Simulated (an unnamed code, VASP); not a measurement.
# CaC2 (C2/c) in two plane-wave programs

Wanted: the spread between two codes on one cell, functional and k mesh. The cell is taken from a series of runs on this material, whose earlier steps may have relaxed, scaled, displaced or heated it; both programs get it as it stands.

Program: the unnamed code. Level of theory: plane waves, with VASP 6.6.1 beside it; HSE06. Results are calculated unless marked as measured.

## Step 1: Starting point

The structure is monoclinic, space group C2/c (No. 15). The conventional cell has a = 6.518 Å, b = 4.081 Å, c = 7.297 Å, α = 90.00°, β = 106.12°, γ = 90.00°. Ca has 10 C at 2.54 to 3.08 Å nearest. Nearest to C lie 1 C at 1.26 Å and 5 Ca at 2.54 to 3.08 Å. Farther neighbours are not listed.

As a file:

```cif
data_structure
_symmetry_space_group_name_H-M 'P 1'
_symmetry_Int_Tables_number 1
_cell_length_a 3.8450
_cell_length_b 3.8450
_cell_length_c 7.2975
_cell_angle_alpha 103.607
_cell_angle_beta 103.607
_cell_angle_gamma 64.108
_cell_volume 93.24
loop_
_atom_site_label
_atom_site_type_symbol
_atom_site_fract_x
_atom_site_fract_y
_atom_site_fract_z
_atom_site_occupancy
Ca1 Ca 0.17165 0.82835 0.75000 1
Ca2 Ca 0.82835 0.17165 0.25000 1
C3 C 0.42480 0.14502 0.56091 1
C4 C 0.85498 0.57520 0.93909 1
C5 C 0.14502 0.42480 0.06091 1
C6 C 0.57520 0.85498 0.43909 1
```

## Step 2: unnamed code: single point, HSE06

The unnamed code runs on its PAW soft_1 files.

A single point takes one fixed geometry, so differences don't come from the geometry; what else differs is listed under the comparison.

input.yaml

```yaml
crystal:
  lattice:
    - [3.2586195443, -2.0405999403, 0.0341213632]
    - [3.2586195443, 2.0405999403, 0.0341213632]
    - [-2.0989219891, 0.0, 6.9891230596]
  atoms:
    - { symbol: Ca, position: [0.1716458158, 0.8283541842, 0.75] }
    - { symbol: Ca, position: [0.8283541842, 0.1716458158, 0.25] }
    - { symbol: C, position: [0.4247982604, 0.1450179382, 0.5609055735] }
    - { symbol: C, position: [0.8549820618, 0.5752017396, 0.9390944265] }
    - { symbol: C, position: [0.1450179382, 0.4247982604, 0.0609055735] }
    - { symbol: C, position: [0.5752017396, 0.8549820618, 0.4390944265] }
basis:
  ecutwfc: 420
  xc_grid: 2
hamiltonian:
  xc: hse06
  pseudopotentials: { kind: paw, paw: { folder: soft_1 } }
kpoints:
  mp_grid: { grid: [6, 6, 3] }
scf:
  occupations: { method: fermi_dirac, width: 0.01 }
  max_iter: 150
output:
  forces: true
  stress: true
checkpoint:
  write: "../hse06.run"
  compress: false
  write_wavefunctions: false
  write_every: 100000
```

Run with:

```sh
> dft run input.yaml --threads 4 --pin off --max-ram 15073MiB --backend cpu --events-out ev --progress --plain --runs-dir out
```

Numbers of over 12 decimals in the logs are rounded to 6 here.

Log:

```text
Warning: output.stress: scf.convergence.dr2_threshold = 1e-7 eV (the SCF's general default) is looser than the 6e-10 eV advised for a printed stress (1e-10 eV for each atom of the cell: 6). What an SCF threshold leaves in a stress goes as its square root, and in the free energy as the threshold itself, and one threshold admits the most on a small cell: [figures from the program's tests cut] Set scf.convergence.dr2_threshold to 6e-10 eV or tighter. The threshold is an SCF's pass mark: one that does not reach it within its budget of iterations ends unconverged, or closes short of it on a stop that the run arms, and scf.convergence.dr2_threshold's page says what that costs each kind of run
Warning: output.stress: scf.exx.energy_threshold = 1e-6 eV is looser than the 6e-8 eV advised for a stress under a hybrid functional (1e-8 eV for each atom of the cell: 6). Every SCF of the exchange loop can meet its threshold on dr2 while the loop round them stops early: no threshold on dr2 bounds what that leaves in the stress. Set scf.exx.energy_threshold to 6e-8 eV or tighter. The threshold is the loop's pass mark: a loop that does not reach it within its budget of cycles ends unconverged, and scf.exx.energy_threshold's page has the law
Engine: dft, aarch64-unknown-linux-gnu
Pseudopotentials: kind: paw
Pseudopotential: Ca, paw, valence charge 10, recommended cutoff 420 eV (normal), soft_1/Ca.paw
Pseudopotential: C, paw, valence charge 4, recommended cutoff 420 eV (normal), soft_1/C.paw
Functional definition: HSE06
  parameter a = 0.25
  parameter omega = 0.11/bohr
  exchange = pbe_x - a*pbe_x_sr(omega) + a*exact_x_sr(omega)
  correlation = pbe_c
Crystal: 6 atoms, lattice volume = 93.241 Å³
Basis set: ecut = 420 eV, 1839 PW (Γ), exchange–correlation on 54×54×100 points (8 copies of the dense FFT grid, shifted against one another)
Bands: 24, of which v1, the nominal top of the filled ones, is band 18 counted from 1 (17 counted from 0)
Symmetry: 4 space group operations
Space group: C2/c (ITA 15), of the structure as read, at distance tolerance 4.5e-5 Å
k-points: 34 of 108
Non-local potential: Ca, projectors of the file, l = 0: 3, l = 1: 2, l = 2: 2
Non-local potential: C, projectors of the file, l = 0: 2, l = 1: 2, l = 2: 1
PAW form: soft (Blöchl's): semilocal exchange-correlation on the pseudo side does not see the compensation charge
PAW frozen core: Ca, regenerated for the run's functional, and the local potential with it (the file was generated under x = pbe(κ = 0.804, μ = 0.219515), c = pbe(β = 0.066725))
PAW frozen core: C, regenerated for the run's functional, and the local potential with it (the file was generated under x = pbe(κ = 0.804, μ = 0.219515), c = pbe(β = 0.066725))
PAW one-centre angular grid: Ca, 110 points (default); XC on 64 Gauss nodes
PAW one-centre angular grid: C, 110 points (default); XC on 64 Gauss nodes
Initial density: superposition of atomic densities (chi_scale 0.1, normalization cell, long waves kept (reshape's long-wave potential 0.00 eV rms))
Initial wavefunctions: pseudopotential atomic-orbital guess
Functional: x = pbe(κ = 0.804, μ = 0.219515), c = pbe(β = 0.066725), warm-up for x = pbe(κ = 0.804, μ = 0.219515) + 0.25 (exact − pbe) at short range (hse, ω = 0.207870 Å⁻¹), c = pbe(β = 0.066725); HSE06 as pw.x's `hse` composes it (authors' and Libxc's form: `xc: wpbeh`)
SCF iter   1: F=—  HF=-4639.387927 eV  |F-HF|=—  |Δ(HF+E_count)|=         —  Δρ=8.43e-2  dr2=6.12e0  ethr=1.00e-1  ⟨swp⟩=7.9  Hψ=2891  notcnv=0
preconditioner: auto → none  [insulator: Δε(μ)=2.792 eV  Ē_g=15.555 eV  σ=0.010 eV  W_gap=1.00  n_scr=22 (ndim 8)  ℏωp=21.8 eV  f_vac=0.000  D(μ)=0.00/eV (n_scr^D=0)]
iter 2 solved again at ethr=1.27e-3 eV; its pass at ethr=1.70e-2 eV (dr2=4.57e-1 eV) is discarded
SCF iter   2: F=—  HF=-4637.537197 eV  |F-HF|=—  |Δ(HF+E_count)|=    1.85e0  Δρ=3.00e-2  dr2=4.96e-1  ethr=1.27e-3  ⟨swp⟩=6.3  Hψ=4610  notcnv=0  defer=79
SCF iter   3: F=—  HF=-4637.424008 eV  |F-HF|=—  |Δ(HF+E_count)|=   1.13e-1  Δρ=9.56e-3  dr2=4.08e-2  ethr=1.27e-3  ⟨swp⟩=4.6  Hψ=2290  notcnv=0  defer=155
SCF iter   4: F=—  HF=-4637.429497 eV  |F-HF|=—  |Δ(HF+E_count)|=   5.49e-3  Δρ=1.64e-3  dr2=1.84e-3  ethr=1.13e-4  ⟨swp⟩=5.5  Hψ=2459  notcnv=0  defer=63
SCF iter   5: F=-4637.430538 eV  HF=-4637.430492 eV  |F-HF|=4.65e-5  |Δ(HF+E_count)|=   9.95e-4  Δρ=3.12e-4  dr2=5.65e-5  ethr=5.11e-6  ⟨swp⟩=6.1  Hψ=2624  notcnv=0  defer=91
SCF 1 stopped early in 5 iterations: F = -4637.430538 eV  dr2 = 5.65e-5
  greatest PAW one-centre occupation: 0.995 electrons in one spin orbital (limit 2), on the Ca atom at site 1 (counted from 0), in its partial waves of l = 0
Initial density: handed on by an earlier stage of this run
Initial wavefunctions: those handed on with the density
Functional: x = pbe(κ = 0.804, μ = 0.219515) + 0.25 (exact − pbe) at short range (hse, ω = 0.207870 Å⁻¹), c = pbe(β = 0.066725); HSE06 as pw.x's `hse` composes it (authors' and Libxc's form: `xc: wpbeh`)
Exchange kernel: α = 0.2500, screened, ω = 0.2079 Å⁻¹, Wigner–Seitz truncation, v(0) = 1046.5271 eV·Å³, q-mesh 6×6×3, nearest image of the exchange supercell L = 21.89 Å, pair-density grid 18×18×32, without the augmentation charges, whose exchange is taken in its separable form by FFT convolution over the k-point mesh (sized by the pseudopotential files, 24×24×48 at the most), smooth part of the exact exchange by density-matrix convolution
Frozen-core exchange: fock
SCF iter   1: F=—  HF=-4639.110026 eV  |F-HF|=—  |Δ(HF+E_count)|=         —  Δρ=5.09e-3  dr2=1.64e-2  ethr=1.57e-6  ⟨swp⟩=11.1  Hψ=5098  notcnv=0
preconditioner: auto → none  [insulator: Δε(μ)=3.166 eV  Ē_g=17.174 eV  σ=0.010 eV  W_gap=1.00  n_scr=22 (ndim 8)  ℏωp=21.8 eV  f_vac=0.000  D(μ)=0.00/eV (n_scr^D=0)]
SCF iter   2: F=—  HF=-4639.103349 eV  |F-HF|=—  |Δ(HF+E_count)|=   6.68e-3  Δρ=2.24e-3  dr2=2.89e-3  ethr=1.57e-6  ⟨swp⟩=5.6  Hψ=3259  notcnv=0
SCF iter   3: F=—  HF=-4639.115203 eV  |F-HF|=—  |Δ(HF+E_count)|=   1.19e-2  Δρ=6.90e-4  dr2=5.42e-4  ethr=1.57e-6  ⟨swp⟩=6.0  Hψ=3323  notcnv=0  defer=13
SCF iter   4: F=—  HF=-4639.114985 eV  |F-HF|=—  |Δ(HF+E_count)|=   2.18e-4  Δρ=1.24e-4  dr2=4.83e-5  ethr=1.47e-6  ⟨swp⟩=4.0  Hψ=2182  notcnv=0
SCF iter   5: F=—  HF=-4639.115306 eV  |F-HF|=—  |Δ(HF+E_count)|=   3.21e-4  Δρ=1.61e-4  dr2=3.00e-5  ethr=6.56e-8  ⟨swp⟩=5.1  Hψ=2911  notcnv=0
SCF iter   6: F=-4639.115294 eV  HF=-4639.115294 eV  |F-HF|=7.38e-8  |Δ(HF+E_count)|=   1.19e-5  Δρ=1.31e-5  dr2=4.88e-7  ethr=6.56e-8  ⟨swp⟩=3.1  Hψ=1755  notcnv=0
SCF 2 stopped early in 6 iterations: F = -4639.115294 eV  dr2 = 4.88e-7
  Residual-converged pass: ⟨swp⟩=4.0  Hψ=2310  notcnv=0  max |occ|·‖R‖ = 6.1e-6 eV (tolerance 6.7e-6 eV)  dr2=5.37e-7  dr2_onsite=6.16e-9  max |Δocc| = 0.0e0
  greatest PAW one-centre occupation: 0.996 electrons in one spin orbital (limit 2), on the Ca atom at site 1 (counted from 0), in its partial waves of l = 0
hybrid outer 1: dexx = +1.505e-2 eV, tail = 2.89e-5 eV
Exchange kernel: α = 0.2500, screened, ω = 0.2079 Å⁻¹, Wigner–Seitz truncation, v(0) = 1046.5271 eV·Å³, q-mesh 6×6×3, nearest image of the exchange supercell L = 21.89 Å, pair-density grid 18×18×32, without the augmentation charges, whose exchange is taken in its separable form by FFT convolution over the k-point mesh (sized by the pseudopotential files, 24×24×48 at the most), smooth part of the exact exchange by density-matrix convolution
Frozen-core exchange: fock
SCF iter   1: F=—  HF=-4639.115490 eV  |F-HF|=—  |Δ(HF+E_count)|=         —  Δρ=4.93e-5  dr2=1.43e-6  ethr=4.01e-7  ⟨swp⟩=7.1  Hψ=2395  notcnv=0
preconditioner: auto → none  [insulator: Δε(μ)=3.178 eV  Ē_g=17.201 eV  σ=0.010 eV  W_gap=1.00  n_scr=22 (ndim 8)  ℏωp=21.8 eV  f_vac=0.000  D(μ)=0.00/eV (n_scr^D=0)]
SCF iter   2: F=—  HF=-4639.115490 eV  |F-HF|=—  |Δ(HF+E_count)|=   2.65e-7  Δρ=1.75e-5  dr2=1.38e-7  ethr=3.49e-9  ⟨swp⟩=4.0  Hψ=1845  notcnv=0
SCF iter   3: F=—  HF=-4639.115490 eV  |F-HF|=—  |Δ(HF+E_count)|=   4.55e-7  Δρ=4.04e-6  dr2=2.38e-8  ethr=2.71e-10  ⟨swp⟩=5.9  Hψ=2604  notcnv=0  defer=8
SCF iter   4: F=—  HF=-4639.115490 eV  |F-HF|=—  |Δ(HF+E_count)|=   8.82e-9  Δρ=8.45e-7  dr2=2.72e-9  ethr=6.12e-11  ⟨swp⟩=3.2  Hψ=1837  notcnv=0  defer=4
SCF iter   5: F=-4639.115490 eV  HF=-4639.115490 eV  |F-HF|=1.36e-9  |Δ(HF+E_count)|=   2.00e-8  Δρ=1.21e-6  dr2=1.80e-9  ethr=2.09e-12  ⟨swp⟩=5.9  Hψ=2931  notcnv=0  defer=10
SCF 3 converged in 5 iterations: F = -4639.115490 eV  dr2 = 1.80e-9
  Residual-converged pass: ⟨swp⟩=2.0  Hψ=1425  notcnv=0  max |occ|·‖R‖ = 6.4e-7 eV (tolerance 7.7e-7 eV)  dr2=1.80e-9  dr2_onsite=4.89e-11  max |Δocc| = 0.0e0
hybrid outer 2: dexx = +7.636e-7 eV, tail = 1.36e-8 eV, Δε = 5.74e-4 eV (about 1.29e-5 eV left of the loop's levels), ΔF = 2.35e-3 eV/Å (tail 3.33e-4)
hybrid SCF converged: 2 outer / 11 inner (+5 warm-up), last move |dexx| = 7.64e-7 eV, tail = 1.36e-8 eV
Stability not checked: this state was not tested for a lower state beside it, because the functional holds exact exchange (a hybrid, or Hartree-Fock), whose exchange loop this test does not read (fock_operator; see scf.lower_state_search)
Free energy (F): -4639.115490 eV
Frozen-core exchange: fock
Harris-Foulkes:  -4639.115490 eV  (|F-HF|=1.36e-9)
Internal energy: -4639.115490 eV  (E = F + TS)
E sigma→0 (E₀):  -4639.115490 eV
Fermi energy:    5.372089 eV
--- Per-component energies (eV) ---
  E_band       = -354.787506
  E_kinetic    = 845.179673
  E_local      = -1870.608870  (includes V_loc(G=0)·N_el)
  E_nonlocal   = 277.165736
  E_hartree    = 587.308189
  E_xc         = -355.313872
  E_vxc        = -435.392778  (∫ρ·V_xc dr)
  E_exx        = -91.904670  (= α·E_x^exact, valence–valence)
  E_paw        = -2126.053458  (= ΣΔE_a)
  E_vpaw       = -161.938126  (= ΣTr[D̂ρ^β])
  E_aug_tail   = 0.000059  (compensation charges beyond the density's cutoff)
  E_ewald      = -1904.514954
  E_core_change = -0.373324  (= ΣΔE_core)
  E_smearing   = -0.000000  (= −TS)
  E_closure    = -0.000000  (closes the sum)
  Σ components = -4639.115490   (vs F -4639.115490, Δ=0.00e0)
--- Forces (eV/Å), atoms counted from 1 ---
  atom   1  Ca     0.00000000    -0.01134695     0.00000000
  atom   2  Ca     0.00000000     0.01134695    -0.00000000
  atom   3  C     -0.13503828    -0.71856922    -0.72884844
  atom   4  C      0.13503828    -0.71856922     0.72884844
  atom   5  C     -0.13503828     0.71856922    -0.72884844
  atom   6  C      0.13503828     0.71856922     0.72884844
  max |Σ_I F_I| component: 1.11e-16 eV/Å
--- Stress (GPa, compression-positive) ---
        2.501443       0.000000      -0.370089
        0.000000       0.397400      -0.000000
       -0.370089      -0.000000       0.205993
  P = ⅓ Tr σ = 1.0349 GPa (10.349 kbar)
--- Band table (eV; the first three rows and the last of 34) ---
  k-point 0: bands = [... 14 lower, 3.1764, 3.2034, 3.2320, 3.7809, 8.4465]
  k-point 1: bands = [... 14 lower, 3.1169, 3.4732, 3.5645, 3.6538, 8.7289]
  k-point 2: bands = [... 14 lower, 3.0018, 3.2189, 3.4739, 3.6109, 9.0422]
  k-point 33: bands = [... 14 lower, 2.6858, 2.8192, 3.1401, 3.1500, 7.6533]
  guard bands above this table: 5 of the run's 24 bands. The solve was not asked for them (output.publish_guard_bands: true or output.eigenvalues: true publishes all)
```

Run time: 33 s. Hardware: 4 threads of Arm Neoverse V1, shared host; peak memory 2.2 GiB.

The run ends at a pressure of 1.03 GPa, with forces up to 1.0 eV/Å.

[end of part 1 of 2]

[Lines on the potential files, build, host, timing and source positions are cut from VASP's logs without a mark.]

[Logs are printed without paths, hosts, clocks, repeated set-up lines and the standing remarks that a program may print on its own settings, such as how far it seeks lower states.]

[Hosts, paths, dates, database ids (printed as entryN), source tags and the programs' standing remarks are cut or masked in the printed files.]

[VASP runs that did not converge can be left out without a line of their own.]
